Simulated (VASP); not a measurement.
# SnBi3 (R3m) in VASP: single point with PBEsol

Aim: the single point of SnBi3 with PBEsol.

Everything below comes from runs of VASP 6.6.1. Logs are shortened: lines on timing, memory, paths and dates and some standing lists are left out, and cuts for length are marked.

**1. The cell of the first run**

It takes space group R3m (No. 160, trigonal). Conventional cell: a = 5.486 Å, b = 5.486 Å, c = 13.439 Å, α = 90.00°, β = 90.00°, γ = 120.00°. Sn (site symmetry 3m) has 14 Bi at 3.36 to 3.91 Å within 4.4 Å. Within 4.4 Å of Bi (site symmetry 3m) lie 10 Bi at 3.34 to 3.88 Å and 4 Sn at 3.36 Å. Bi (site symmetry 3m) has 10 Bi at 3.31 to 3.88 Å and 4 Sn at 3.36 Å within 4.4 Å. Within 4.4 Å of Bi (site symmetry 3m) lie 8 Bi at 3.31 to 3.41 Å and 6 Sn at 3.85 to 3.91 Å.

**2. Single point, PBEsol (atom 4 (Bi) moved -0.050 Å towards its neighbour atom 2 (Bi) at 3.360 Å)**

The input, INCAR:

```
SYSTEM = SnBi3
  PREC = Accurate
  ENCUT = 520
  EDIFF = 1E-6
  ISMEAR = 0
  SIGMA = 0.15
  LREAL = .FALSE.
  LASPH = .TRUE.
  NELM = 100
  ALGO = Fast
  ISIF = 2
  LWAVE = .FALSE.
  LCHARG = .FALSE.
  GGA = PS
  NBANDS = 38
```

The input, KPOINTS:

```
regular mesh
0
G
  12 12 12
  0 0 0
```

The input, POSCAR:

```
SnBi3
1.0
    0.0000000000      3.8794476738      3.8794476738
    3.8794476738      0.0000000000      3.8794476738
    3.8794476738      3.8794476738      0.0000000000
Sn Bi
1 3
Direct
    0.0000000000      0.0000000000      0.0000000000
    0.2500000000      0.2500000000      0.2500000000
    0.7500000000      0.7500000000      0.7500000000
    0.5037205700      0.5037205700      0.5037205700
```

Potentials or basis: VASP PAW PBE potentials, release 64 (Sn_d, Bi_d).

On the command line:

```
cat potpaw_PBE.64/Sn_d/POTCAR potpaw_PBE.64/Bi_d/POTCAR > POTCAR
mpirun -np 1 vasp_std > vasp.out
```

OUTCAR:

```text
SYSTEM = SnBi3
   PREC = Accurate
   ENCUT = 520
   EDIFF = 1E-6
   ISMEAR = 0
   LREAL = .FALSE.
   LASPH = .TRUE.
   NELM = 100
   ISIF = 2
   GGA = PS

 ion  position               nearest neighbor table
   1  0.000  0.000  0.000-   2 3.36   3 3.36   3 3.36   3 3.36   3 3.36   2 3.36   2 3.36   2 3.36

   2  0.250  0.250  0.250-   4 3.34   4 3.34   4 3.34   1 3.36   1 3.36   1 3.36   1 3.36   4 3.41
                             3 3.88   3 3.88   3 3.88   3 3.88   3 3.88   3 3.88
   3  0.750  0.750  0.750-   4 3.31   1 3.36   1 3.36   1 3.36   1 3.36   4 3.38   4 3.38   4 3.38
                             2 3.88   2 3.88   2 3.88   2 3.88   2 3.88   2 3.88
   4  0.504  0.504  0.504-   3 3.31   2 3.34   2 3.34   2 3.34   3 3.38   3 3.38   3 3.38   2 3.41

  LATTYP: Found a face centered cubic cell.
 ALAT       =     7.7588953476

  Lattice vectors:

 A1 = (   0.0000000000,   3.8794476738,   3.8794476738)
 A2 = (   3.8794476738,   0.0000000000,   3.8794476738)
 A3 = (   3.8794476738,   3.8794476738,   0.0000000000)

Analysis of symmetry for initial positions (statically):
=====================================================================
 Subroutine PRICEL returns:
 Original cell was already a primitive cell.

 Routine SETGRP: Setting up the symmetry group for a
 face centered cubic supercell.

 Subroutine GETGRP returns: Found  6 space group operations
 (whereof  6 operations were pure point group operations)
 out of a pool of 48 trial point group operations.

The static configuration has the point symmetry C_3v.

Analysis of symmetry for dynamics (positions and initial velocities):
=====================================================================
 Subroutine PRICEL returns:
 Original cell was already a primitive cell.

 Routine SETGRP: Setting up the symmetry group for a
 face centered cubic supercell.

 Subroutine GETGRP returns: Found  6 space group operations
 (whereof  6 operations were pure point group operations)
 out of a pool of 48 trial point group operations.

The dynamic configuration has the point symmetry C_3v.

 Subroutine INISYM returns: Found  6 space group operations
 (whereof  6 operations are pure point group operations),
 and found     1 'primitive' translations

----------------------------------------------------------------------------------------

                                     Primitive cell

  volume of cell :     116.7723

  direct lattice vectors                    reciprocal lattice vectors
     0.000000000  3.879447674  3.879447674    -0.128884326  0.128884326  0.128884326
     3.879447674  0.000000000  3.879447674     0.128884326 -0.128884326  0.128884326
[... 95 lines left out ...]
   ISIF   =      2    stress and relaxation
   ISYM   =      2    0-nonsym 1-usesym 2-fastsym
   POTIM  = 0.5000    time-step for ionic-motion
   TEBEG  =    0.0;   TEEND  =   0.0 temperature during run
   PSTRESS=    0.0 pullay stress
   NELECT =      59.0000    total number of electrons
   NUPDOWN=      -1.0000    fix difference up-down
   EMIN   =  10.00;   EMAX   =-10.00  energy-range for DOS
   EFERMI =   0.00;   METHOD = LEGACY
   ISMEAR =     0;   SIGMA  =   0.15  broadening in eV -4-tet -1-fermi 0-gaus
   EFERMI_NEDOS =   21; number of points for ismear=-14 and -15
   IALGO  =     68    algorithm
   IMIX   =      4    mixing-type and parameters
     AMIX     =   0.40;   BMIX     =  1.00
     AMIX_MAG =   1.60;   BMIX_MAG =  1.00
  volume/ion in A,a.u.               =      29.19       197.00
  Fermi-wavevector in a.u.,A,eV,Ry     =   1.303904  2.464021 23.132156  1.700166
  Thomas-Fermi vector in A             =   2.434875
   LORBIT       =      0    0 simple, 1 ext, 2 COOP (PROOUT), +10 PAW based schemes
   GGA     = PS    functional components
   LHFCALC =     F    Hartree Fock is set to
   AEXX    =    0.0000 exact exchange contribution
   IVDW    =     0    specifies the selected vdW correction
   LEPSILON=     F    determine dielectric tensor
   LRPA    =     F    only Hartree local field effects (RPA)
 non-spin polarized calculation
 RMM-DIIS sequential band-by-band and
 Gauss-broadening in eV      SIGMA  =   0.15
  energy-cutoff  :      520.00
  volume of cell :      116.77
 maximum number of plane-waves:      3168
 NGX is ok and might be reduce to    42
   NGX = 21   NGY = 21   NGZ = 21

 number of electron      59.0000013 magnetization

 Free energy of the ion-electron system (eV)
  ---------------------------------------------------
  ext. energy  EPLUGINS =         0.00000000
  ---------------------------------------------------
  free energy    TOTEN  =       -16.86024312 eV

  energy without entropy =      -16.82038728  energy(sigma->0) =      -16.84031520

 E-fermi :   8.1288     XC(G=0): -10.6052

 val. band max:        8.1277269675   @ k =   0.5000   0.1667   0.4167
 cond. band min:       8.1293470656   @ k =   0.3333   0.2500  -0.1667
 fundamental gap:      0.0016200982
 Fermi energy:         8.1288385870

 k-point     1 :       0.0000    0.0000    0.0000
  band No.  band energies     occupation
      1     -14.7800      2.00000
      2     -14.7785      2.00000
      3     -14.7785      2.00000
      4     -14.7686      2.00000
      5     -14.7686      2.00000
      6     -14.6773      2.00000
[... 973 lines left out ...]
     37      14.5506      0.00000
     38      15.6623      0.00000

 [... further k-points ...]

------------------------ aborting loop because EDIFF is reached ----------------------------------------

  FORCE on cell =-STRESS in cart. coord.  units (eV):
  Direction    XX          YY          ZZ          XY          YZ          ZX
  --------------------------------------------------------------------------------------
  -------------------------------------------------------------------------------------
  Total        0.0059648      0.0059648      0.0059648      0.0058318      0.0058318      0.0058318
  in kB        0.0818402      0.0818402      0.0818402      0.0800158      0.0800158      0.0800158
  external PRESSURE =       0.0818402 kB  Pullay stress =       0.0000000 kB

 VOLUME and BASIS-vectors are now :
 -----------------------------------------------------------------------------
  energy-cutoff  :      520.00
  volume of cell :      116.77
      direct lattice vectors                 reciprocal lattice vectors
     0.000000000  3.879447674  3.879447674    -0.128884326  0.128884326  0.128884326
     3.879447674  0.000000000  3.879447674     0.128884326 -0.128884326  0.128884326
     3.879447674  3.879447674  0.000000000     0.128884326  0.128884326 -0.128884326

 POSITION                                       TOTAL-FORCE (eV/Angst)
 -----------------------------------------------------------------------------------
      0.00000      0.00000      0.00000         0.019587      0.019587      0.019587
      1.93972      1.93972      1.93972         0.017321      0.017321      0.017321
      5.81917      5.81917      5.81917         0.022298      0.022298      0.022298
      3.90832      3.90832      3.90832        -0.059205     -0.059205     -0.059205
 -----------------------------------------------------------------------------------
    total drift:                               -0.000140     -0.000140     -0.000140

  FREE ENERGIE OF THE ION-ELECTRON SYSTEM (eV)
  ---------------------------------------------------
  free  energy   TOTEN  =       -16.8602431184 eV

  energy  without entropy=      -16.8203872760  energy(sigma->0) =      -16.84031520
```

stdout:

```text
POSCAR found type information on POSCAR SnBi
 POSCAR found :  2 types and       4 ions
 scaLAPACK will be used
 -----------------------------------------------------------------------------
|                                                                             |
|                                                                             |
|     You enforced a specific xc type in the INCAR file but a different       |
|     I HOPE YOU KNOW WHAT YOU ARE DOING!                                     |
|                                                                             |
 -----------------------------------------------------------------------------

 LDA part: xc-table for (Slater+PW92), standard interpolation
 POSCAR, INCAR and KPOINTS ok, starting setup
 FFT: planning ... GRIDC
 FFT: planning ... GRID_SOFT
 FFT: planning ... GRID
 WAVECAR not read
 entering main loop
WARNING in EDDRMM: call to ZHEGV failed, returncode =   8  4     38
```

It took 15 min on 1 thread of Intel Xeon 8259CL, shared host; peak memory 0.76 GiB.

What came out:

```
Free energy            : -16.8602 eV
Pressure               : 0.0 GPa
Largest force          : 0.103 eV/Å
Band gap on the k mesh : zero (an odd number of electrons rules out a gap without spin polarisation)
```

Forces in eV/Å, atoms in the order of the input:
```
Sn   0.020  0.020  0.020
Bi   0.017  0.017  0.017
Bi   0.022  0.022  0.022
Bi  -0.059 -0.059 -0.059
```

Levels at points of the mesh, in eV from the Fermi level:
| k point | band 26 | band 27 | band 28 | band 29 | band 30 | band 31 | band 32 | band 33 | band 34 | band 35 |
| --- | --- | --- | --- | --- | --- | --- | --- | --- | --- | --- |
| (0.00, 0.00, 0.00) | -2.40 | -2.40 | -2.15 | -2.15 | -2.11 | -1.31 | -1.31 | -1.31 | 3.62 | 3.62 |
| (0.50, 0.00, 0.00) | -3.29 | -2.79 | -2.79 | -1.03 | -0.87 | 1.99 | 1.99 | 2.50 | 2.50 | 3.51 |
| (0.50, 0.50, 0.50) | -3.28 | -2.80 | -2.80 | -1.03 | -0.87 | 1.98 | 1.98 | 2.51 | 2.51 | 3.51 |
| (0.50, 0.50, 0.00) | -5.08 | -0.34 | 0.13 | 1.04 | 1.04 | 1.55 | 1.55 | 1.90 | 2.56 | 4.13 |

Caveat: the cell differs from its parent crystal (atom 4 (Bi) moved -0.050 Å towards its neighbour atom 2 (Bi) at 3.360 Å); the PAW data sets were made with another functional, which shifts forces and pressure a little; spin-orbit coupling is left out, which moves the levels of the heavy elements.
